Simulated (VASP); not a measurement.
# CaMn2Bi2: pressure against volume, fitted and tested on a withheld row

System: CaMn2Bi2, 1 Ca, 2 Mn and 2 Bi in the cell, space group P-3m1. From the study “A VASP study of CaMn2Bi2 (rev-vdW-DF2): structure first, properties next”.

Method: rev-vdW-DF2, spin-polarised from an antiferromagnetic start; plane waves and PAW (Ca_sv, Mn_pv, Bi_d) (VASP 6.6.1). Settings shared by all rows: PAW datasets (Ca_sv, Mn_pv, Bi_d), PAW release PBE 64, 7×7×4 k-mesh, ENCUT 400 eV, ISMEAR 1, SIGMA 0.2 eV, starting moments 0 3.814 -3.814 0.002 -0.002 μB. Of 5 collinear starts at rev-vdW-DF2, the lowest ends antiferromagnetic; experiment finds antiferromagnetic order below 150 K (arxiv:1907.07203), whose pattern may be longer, canted or incommensurate, which these cells can't show. Spin-orbit coupling is left out, and with elements this heavy it would split and shift bands near the edges, and it can change the kind of a small gap. Only a few collinear orders were tried, on the cell as listed. No search among competing phases was made, and a listed structure need not be the one stable at ambient conditions.

Each row is one run; the cell is scaled evenly and the fractional positions agree within 0.0002.

Computed values, one withheld:

```csv
volume (Å³/atom),pressure (GPa)
24.914,3.106
25.444,1.966
25.975,0.935
26.505,0.005
27.035,-0.836
27.565,-1.601
28.095,?
```

**Question.** What pressure should the row at volume = 28.095 Å³/atom hold? Fit a suitable law to the other rows.

**Law.** The bulk modulus is B = −dP/d ln V, and it changes with volume, so the pressure is fitted as a parabola in u = ln(V/26.505). In symbols, P = c0 + c1 u + c2 u², with pressure in GPa.

**Fit.** Least squares on 6 rows gives c0 = 0.0028233, c1 = -44.4109 and c2 = 91.6319.

```csv
volume (Å³/atom),u,computed,fit,computed − fit
24.914,-0.061903,3.106,3.1032,0.0028
25.444,-0.040853,1.966,1.9701,-0.0041
25.975,-0.020199,0.935,0.9373,-0.0023
26.505,0,0.005,0.0028,0.0022
27.035,0.019799,-0.836,-0.8405,0.0045
27.565,0.039213,-1.601,-1.5978,-0.0032
```

At V = 26.505, where u = 0, the slope gives B = −dP/d ln V = 44.4 GPa. The fit crosses zero pressure at u = 6.4e-5, V = 26.51 Å³/atom.

Shape and fractional positions are held, so this modulus can lie above that of a cell free to relax.

**Prediction.** At volume = 28.095 Å³/atom, u = 0.058258, so the law predicts -2.2735 GPa. The computed value is -2.294 GPa, 0.0205 below the prediction (0.9 % of it). The row lies beyond the fitted rows, so this is an extrapolation. The miss is 6.2 times the rms residual of the fit, 0.0033.

Wall times in the study that this comes from, which may hold more runs than are used here (VASP, SCF, rev-vdW-DF2, spin-polarised, CaMn2Bi2, 5 atoms, k-mesh 7×7×4, cutoff 400 eV): 7 runs, 61 to 76 s each, on 8 MPI ranks of Intel Xeon 6975P-C (Granite Rapids), shared host.

[Lines on the potential files, build, host, timing and source positions are cut from VASP's logs without a mark.]

[Logs are printed without paths, hosts, clocks, repeated set-up lines and the standing remarks that a program may print on its own settings, such as how far it seeks lower states.]

[Hosts, paths, dates, database ids (printed as entryN), source tags and the programs' standing remarks are cut or masked in the printed files.]

[A measured line is paired with the nearest computed mode of its activity, which favours agreement.]

[In band tables of VASP the shares of atoms and orbitals are scaled to a sum of 1 inside the atoms' spheres.]
